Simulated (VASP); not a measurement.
A run of VASP 6.6.1 is set up as follows.

File INCAR:

```
PREC = Accurate ; ENCUT = 520
EDIFF = 1E-7 ; ISMEAR = -1
SIGMA = 0.05 ; LREAL = False
LASPH = True ; NELM = 100
ALGO = Normal ; ISIF = 2
LWAVE = False ; LCHARG = True
GGA = PS ; LELF = True
LVHAR = True ; NBANDS = 24
```

File KPOINTS:

```
Automatic mesh
0
Gamma
  8 8 8
```

Contents of POSCAR:

```
ZrNbB2
1.0
    3.1929740000      0.0000000000      0.0000000000
    0.0000000000      1.7134260000      4.5919560000
    0.0000000000     -1.7134260000      4.5919560000
Nb Zr B
1 1 2
Direct
    0.5000000000      0.8617740000      0.8617740000
    0.0000000000      0.1483710000      0.1483710000
    0.0000000000      0.4418800000      0.4418800000
    0.5000000000      0.5479740000      0.5479740000
```

Potentials or basis: VASP PAW PBE potentials, release 64 (Nb_sv, Zr_sv, B).

Launch:

```console
$ cat potpaw_PBE.64/Nb_sv/POTCAR potpaw_PBE.64/Zr_sv/POTCAR potpaw_PBE.64/B/POTCAR > POTCAR
$ mpirun -np 1 vasp_std > vasp.out
```

**Question.** Estimate the largest force.

**Answer.** 0.085 eV/Å.

**Question.** Predict the pressure.

**Answer.** -6.5 GPa.

Forces on the atoms (eV/Å):
```
Nb   0.000  0.000  0.085
Zr   0.000  0.000 -0.046
B    0.000  0.000 -0.012
B    0.000  0.000 -0.027
```

Caveat: the PAW data sets were made with another functional, which shifts forces and pressure a little.

Cost: the PBEsol single point behind this (4 atoms in its input) took 51 s of wall time on one MPI rank of Intel Xeon 6975P-C (Granite Rapids). The host was shared with other jobs, which can slow a run.
